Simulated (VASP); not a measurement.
# KCdCO3F (P-6m2) in VASP: single point with PBE

Aim: the single point of KCdCO3F with PBE.

Everything below comes from runs of VASP 6.6.1. Logs are shortened: lines on timing, memory, paths and dates and some standing lists are left out, and cuts for length are marked.

## (1) The cell of the first run

It takes space group P-6m2 (No. 187, hexagonal). Conventional cell: a = 5.200 Å, b = 5.200 Å, c = 4.491 Å, α = 90.00°, β = 90.00°, γ = 120.00°. Within 3.0 Å of Cd (site symmetry -6m2) lie 2 F at 2.25 Å and 6 O at 2.61 Å. K (site symmetry -6m2) has 6 O at 2.84 Å and 3 F at 3.00 Å within 3.7 Å. F (site symmetry -6m2) has 2 Cd at 2.25 Å within 3.0 Å. O (site symmetry mm2) has 1 C at 1.27 Å within 1.7 Å. C (site symmetry -6m2) has 3 O at 1.27 Å within 1.7 Å.

## (2) Single point, PBE

Contents of INCAR:

```
ALGO = Normal
EDIFF = 1E-6
ENCUT = 520
GGA = PE
ISIF = 2
ISMEAR = 0
LASPH = T
LCHARG = T
LELF = T
LREAL = F
LVHAR = T
LWAVE = F
NBANDS = 34
NELM = 80
PREC = Accurate
SIGMA = 0.01
```

Contents of KPOINTS:

```
k-points
0
Gamma
  6 6 6
```

Contents of POSCAR:

```
KCdCO3F
1.0
    5.1999393242      0.0000000000      0.0000000000
   -2.5999696621      4.5032795529      0.0000000000
    0.0000000000      0.0000000000      4.4907277415
Cd K F O C
1 1 1 3 1
Direct
    0.6666666667      0.3333333333      0.5000000000
    0.0000000000      0.0000000000      0.0000000000
    0.6666666667      0.3333333333      0.0000000000
    0.6150000000      0.8075000000      0.5000000000
    0.1925000000      0.8075000000      0.5000000000
    0.1925000000      0.3850000000      0.5000000000
    0.3333333333      0.6666666667      0.5000000000
```

Potentials or basis: VASP PAW PBE potentials, release 64 (Cd, K_sv, F, O, C).

The run is started by

```
> cat potpaw_PBE.64/Cd/POTCAR potpaw_PBE.64/K_sv/POTCAR potpaw_PBE.64/F/POTCAR potpaw_PBE.64/O/POTCAR potpaw_PBE.64/C/POTCAR > POTCAR
> mpirun -np 1 vasp_std > vasp.out
```

OUTCAR:

```text
EDIFF = 1E-6
   ENCUT = 520
   GGA = PE
   ISIF = 2
   ISMEAR = 0
   LASPH = T
   LREAL = F
   NELM = 80
   PREC = Accurate

 ion  position               nearest neighbor table
   1  0.667  0.333  0.500-   3 2.25   3 2.25   6 2.61   4 2.61   5 2.61   5 2.61   6 2.61   4 2.61
                             2 3.75   2 3.75   2 3.75   2 3.75   2 3.75   2 3.75
   2  0.000  0.000  0.000-   4 2.84   4 2.84   5 2.84   5 2.84   6 2.84   6 2.84   1 3.75   1 3.75
                             1 3.75   1 3.75   1 3.75   1 3.75
   3  0.667  0.333  0.000-   1 2.25   1 2.25
   4  0.615  0.807  0.500-   7 1.27   1 2.61   1 2.61   2 2.84   2 2.84
   5  0.193  0.807  0.500-   7 1.27   1 2.61   1 2.61   2 2.84   2 2.84
   6  0.193  0.385  0.500-   7 1.27   1 2.61   1 2.61   2 2.84   2 2.84
   7  0.333  0.667  0.500-   5 1.27   4 1.27   6 1.27

  LATTYP: Found a hexagonal cell.
 ALAT       =     5.1999393242
 C/A-ratio  =     0.8636115657

  Lattice vectors:

 A1 = (   5.1999393242,   0.0000000000,   0.0000000000)
 A2 = (  -2.5999696621,   4.5032795529,   0.0000000000)
 A3 = (   0.0000000000,   0.0000000000,   4.4907277415)

Analysis of symmetry for initial positions (statically):
=====================================================================
 Subroutine PRICEL returns:
 Original cell was already a primitive cell.

 Routine SETGRP: Setting up the symmetry group for a
 hexagonal supercell.

 Subroutine GETGRP returns: Found 12 space group operations
 (whereof 12 operations were pure point group operations)
 out of a pool of 24 trial point group operations.

The static configuration has the point symmetry D_3h.

Analysis of symmetry for dynamics (positions and initial velocities):
=====================================================================
 Subroutine PRICEL returns:
 Original cell was already a primitive cell.

 Routine SETGRP: Setting up the symmetry group for a
 hexagonal supercell.

 Subroutine GETGRP returns: Found 12 space group operations
 (whereof 12 operations were pure point group operations)
 out of a pool of 24 trial point group operations.

The dynamic configuration has the point symmetry D_3h.

 Subroutine INISYM returns: Found 12 space group operations
 (whereof 12 operations are pure point group operations),
 and found     1 'primitive' translations

----------------------------------------------------------------------------------------

                                     Primitive cell

  volume of cell :     105.1584

  direct lattice vectors                    reciprocal lattice vectors
     5.199939324  0.000000000  0.000000000     0.192309936  0.111030193  0.000000000
    -2.599969662  4.503279553  0.000000000     0.000000000  0.222060387  0.000000000
     0.000000000  0.000000000  4.490727741     0.000000000  0.000000000  0.222681057

  length of vectors
     5.199939324  5.199939324  4.490727741     0.222060387  0.222060387  0.222681057

  position of ions in fractional coordinates (direct lattice)
     0.666666667  0.333333333  0.500000000
     0.000000000  0.000000000  0.000000000
     0.666666667  0.333333333  0.000000000
     0.615000000  0.807500000  0.500000000
     0.192500000  0.807500000  0.500000000
     0.192500000  0.385000000  0.500000000
     0.333333333  0.666666667  0.500000000

  ion indices of the primitive-cell ions
   primitive index   ion index
                 1           1
                 2           2
                 3           3
                 4           4
                 5           5
                 6           6
                 7           7

----------------------------------------------------------------------------------------

 KPOINTS: k-points

Automatic generation of k-mesh.
 Grid dimensions read from file:
 generate k-points for:    6    6    6

 Generating k-lattice:

  Cartesian coordinates                     Fractional coordinates (reciprocal lattice)
     0.032051656  0.018505032  0.000000000     0.166666667  0.000000000  0.000000000
     0.000000000  0.037010064  0.000000000     0.000000000  0.166666667  0.000000000
     0.000000000  0.000000000  0.037113509     0.000000000  0.000000000  0.166666667

  Length of vectors
     0.037010064  0.037010064  0.037113509

  Shift w.r.t. Gamma in fractional coordinates (k-lattice)
     0.000000000  0.000000000  0.000000000

 Subroutine IBZKPT returns following result:
 ===========================================

 Found     28 irreducible k-points:

 Following reciprocal coordinates:
            Coordinates               Weight
  0.000000  0.000000  0.000000      1.000000
  0.166667  0.000000  0.000000      6.000000
  0.333333  0.000000  0.000000      6.000000
  0.500000  0.000000  0.000000      3.000000
  0.166667  0.166667  0.000000      6.000000
  0.333333  0.166667  0.000000     12.000000
[... 16 lines left out ...]
  0.166667  0.000000  0.500000      6.000000
  0.333333  0.000000  0.500000      6.000000
 [... further k-points ...]
   k-points           NKPTS =     28   k-points in BZ     NKDIM =     28   number of bands    NBANDS=     34
   number of dos      NEDOS =    301   number of ions     NIONS =      7
   total plane-waves  NPLWV =  57600
   dimension x,y,z NGX =    40 NGY =   40 NGZ =   36
   dimension x,y,z NGXF=    80 NGYF=   80 NGZF=   72
   ions per type =               1   1   1   3   1
   NGX,Y,Z   is equivalent  to a cutoff of  12.79, 12.79, 13.33 a.u.
   NGXF,Y,Z  is equivalent  to a cutoff of  25.58, 25.58, 26.65 a.u.
 SYSTEM =  unknown system
   PREC   = accura    normal or accurate (medium, high low for compatibility)
   ISTART =      0    job   : 0-new  1-cont  2-samecut
   ICHARG =      2    charge: 1-file 2-atom 10-const
   ISPIN  =      1    spin polarized calculation?
   LNONCOLLINEAR =      F non collinear calculations
   LSORBIT =      F    spin-orbit coupling
   LASPH  =      T    aspherical Exc in radial PAW
   ENCUT  =  520.0 eV  38.22 Ry    6.18 a.u.   9.67  9.67  8.35*2*pi/ulx,y,z
   NELM   =     80;   NELMIN=  2; NELMDL= -5     # of ELM steps
   EDIFF  = 0.1E-05   stopping-criterion for ELM
   LREAL  =      F    real-space projection
   EDIFFG = 0.1E-04   stopping-criterion for IOM
   NSW    =      0    number of steps for IOM
   IBRION =     -1    ionic relax: 0-MD 1-quasi-New 2-CG
   NFREE  =      0    steps in history (QN), initial steepest desc. (CG)
   ISIF   =      2    stress and relaxation
   ISYM   =      2    0-nonsym 1-usesym 2-fastsym
   POTIM  = 0.5000    time-step for ionic-motion
   TEBEG  =    0.0;   TEEND  =   0.0 temperature during run
   PSTRESS=    0.0 pullay stress
   NELECT =      50.0000    total number of electrons
   NUPDOWN=      -1.0000    fix difference up-down
   EMIN   =  10.00;   EMAX   =-10.00  energy-range for DOS
   EFERMI =   0.00;   METHOD = LEGACY
   ISMEAR =     0;   SIGMA  =   0.01  broadening in eV -4-tet -1-fermi 0-gaus
   EFERMI_NEDOS =   21; number of points for ismear=-14 and -15
   IALGO  =     38    algorithm
   IMIX   =      4    mixing-type and parameters
     AMIX     =   0.40;   BMIX     =  1.00
     AMIX_MAG =   1.60;   BMIX_MAG =  1.00
  volume/ion in A,a.u.               =      15.02       101.38
  Fermi-wavevector in a.u.,A,eV,Ry     =   1.277763  2.414621 22.213925  1.632677
  Thomas-Fermi vector in A             =   2.410344
   LORBIT       =      0    0 simple, 1 ext, 2 COOP (PROOUT), +10 PAW based schemes
   GGA     = PE    functional components
   LHFCALC =     F    Hartree Fock is set to
   AEXX    =    0.0000 exact exchange contribution
   IVDW    =     0    specifies the selected vdW correction
   LEPSILON=     F    determine dielectric tensor
   LRPA    =     F    only Hartree local field effects (RPA)
 non-spin polarized calculation
 Gauss-broadening in eV      SIGMA  =   0.01
  energy-cutoff  :      520.00
  volume of cell :      105.16
 maximum number of plane-waves:      2884
 NGX is ok and might be reduce to    40
   NGX = 19   NGY = 19   NGZ = 17

 number of electron      50.0000007 magnetization

 Free energy of the ion-electron system (eV)
  ---------------------------------------------------
  ext. energy  EPLUGINS =         0.00000000
  ---------------------------------------------------
  free energy    TOTEN  =       -39.71865807 eV

  energy without entropy =      -39.71865807  energy(sigma->0) =      -39.71865807

 E-fermi :   0.0301     XC(G=0):  -9.0704

 val. band max:       -0.1071097372   @ k =   0.0000   0.0000   0.5000
 cond. band min:       1.4155927120   @ k =   0.0000   0.0000   0.0000
 fundamental gap:      1.5227024492
 Fermi energy:         0.0300597240

 k-point     1 :       0.0000    0.0000    0.0000
  band No.  band energies     occupation
      1     -28.0832      2.00000
      2     -22.3127      2.00000
      3     -21.9066      2.00000
      4     -18.8992      2.00000
      5     -18.8992      2.00000
      6     -11.6246      2.00000
[... 26 lines left out ...]
     33       9.9874      0.00000
     34      10.3954      0.00000

 k-point     2 :       0.1667    0.0000    0.0000
  band No.  band energies     occupation
      1     -28.0826      2.00000
      2     -22.3027      2.00000
      3     -21.9101      2.00000
      4     -18.9164      2.00000
      5     -18.8988      2.00000
      6     -11.6272      2.00000
[... 26 lines left out ...]
     33       9.7365      0.00000
     34      10.0097      0.00000

 k-point     3 :       0.3333    0.0000    0.0000
  band No.  band energies     occupation
      1     -28.0814      2.00000
      2     -22.2820      2.00000
      3     -21.9177      2.00000
      4     -18.9507      2.00000
      5     -18.8979      2.00000
      6     -11.6316      2.00000
[... 26 lines left out ...]
     33       9.7049      0.00000
     34       9.9522      0.00000
[... 704 lines left out ...]
 k-point    23 :       0.1667    0.0000    0.5000
  band No.  band energies     occupation
      1     -28.0770      2.00000
      2     -22.2965      2.00000
      3     -21.8502      2.00000
      4     -18.9157      2.00000
      5     -18.8918      2.00000
      6     -11.6719      2.00000
[... 26 lines left out ...]
     33      10.0062      0.00000
     34      10.9133      0.00000

 k-point    24 :       0.3333    0.0000    0.5000
  band No.  band energies     occupation
      1     -28.0762      2.00000
      2     -22.2751      2.00000
      3     -21.8526      2.00000
      4     -18.9620      2.00000
      5     -18.8907      2.00000
      6     -11.6379      2.00000
[... 26 lines left out ...]
     33      10.0803      0.00000
     34      10.2222      0.00000

 [... further k-points ...]

------------------------ aborting loop because EDIFF is reached ----------------------------------------

  FORCE on cell =-STRESS in cart. coord.  units (eV):
  Direction    XX          YY          ZZ          XY          YZ          ZX
  --------------------------------------------------------------------------------------
  -------------------------------------------------------------------------------------
  Total        2.8059042      2.8059042     -0.5280212      0.0000000     -0.0000000      0.0000000
  in kB       42.7503340     42.7503340     -8.0448519      0.0000000     -0.0000000      0.0000000
  external PRESSURE =      25.8186054 kB  Pullay stress =       0.0000000 kB

 VOLUME and BASIS-vectors are now :
 -----------------------------------------------------------------------------
  energy-cutoff  :      520.00
  volume of cell :      105.16
      direct lattice vectors                 reciprocal lattice vectors
     5.199939324  0.000000000  0.000000000     0.192309936  0.111030193  0.000000000
    -2.599969662  4.503279553  0.000000000     0.000000000  0.222060387  0.000000000
     0.000000000  0.000000000  4.490727741     0.000000000  0.000000000  0.222681057

 POSITION                                       TOTAL-FORCE (eV/Angst)
 -----------------------------------------------------------------------------------
      2.59997      1.50109      2.24536         0.000000      0.000000      0.000000
      0.00000      0.00000      0.00000         0.000000      0.000000      0.000000
      2.59997      1.50109      0.00000         0.000000      0.000000      0.000000
      1.09849      3.63640      2.24536         1.921631      1.109454     -0.000000
     -1.09849      3.63640      2.24536        -1.921631      1.109454     -0.000000
      0.00000      1.73376      2.24536         0.000000     -2.218908      0.000000
     -0.00000      3.00219      2.24536         0.000000      0.000000      0.000000
 -----------------------------------------------------------------------------------
    total drift:                                0.000004     -0.000002      0.000000

  FREE ENERGIE OF THE ION-ELECTRON SYSTEM (eV)
  ---------------------------------------------------
  free  energy   TOTEN  =       -39.7186580747 eV

  energy  without entropy=      -39.7186580747  energy(sigma->0) =      -39.71865807
```

Run time: 1.7 min. Hardware: 1 thread of AMD EPYC 7R13 (Zen 3), shared host; peak memory 0.27 GiB.

What came out:

| Quantity | Value |
| --- | --- |
| Free energy | -39.7187 eV |
| Pressure | 2.6 GPa |
| Largest force | 2.219 eV/Å |
| Band gap on the k mesh | 1.52 eV, indirect (the least direct gap lies 4.2 meV higher) |

Forces in eV/Å, atoms in the order of the input:
```
Cd   0.000  0.000  0.000
K    0.000  0.000  0.000
F    0.000  0.000  0.000
O    1.922  1.109  0.000
O   -1.922  1.109  0.000
O    0.000 -2.219  0.000
C    0.000  0.000  0.000
```

Levels at points of the mesh, in eV from the valence-band top:
```csv
k point,band 22,band 23,band 24,band 25,band 26,band 27,band 28,band 29
"(0.00, 0.00, 0.00)",-1.87,-1.50,-1.50,0.00,1.52,6.10,6.11,8.54
"(0.50, 0.00, 0.00)",-1.99,-1.48,-1.47,-0.17,3.53,5.90,6.13,8.08
"(0.00, 0.00, 0.50)",-2.01,-1.46,-1.46,0.00,3.68,5.12,6.37,8.61
"(0.50, 0.00, 0.50)",-1.71,-1.56,-1.42,-0.17,4.99,6.23,6.69,7.43
```

Caveat: forces of over 1 eV/Å act on the atoms, so gaps and moduli don't describe the material at rest.
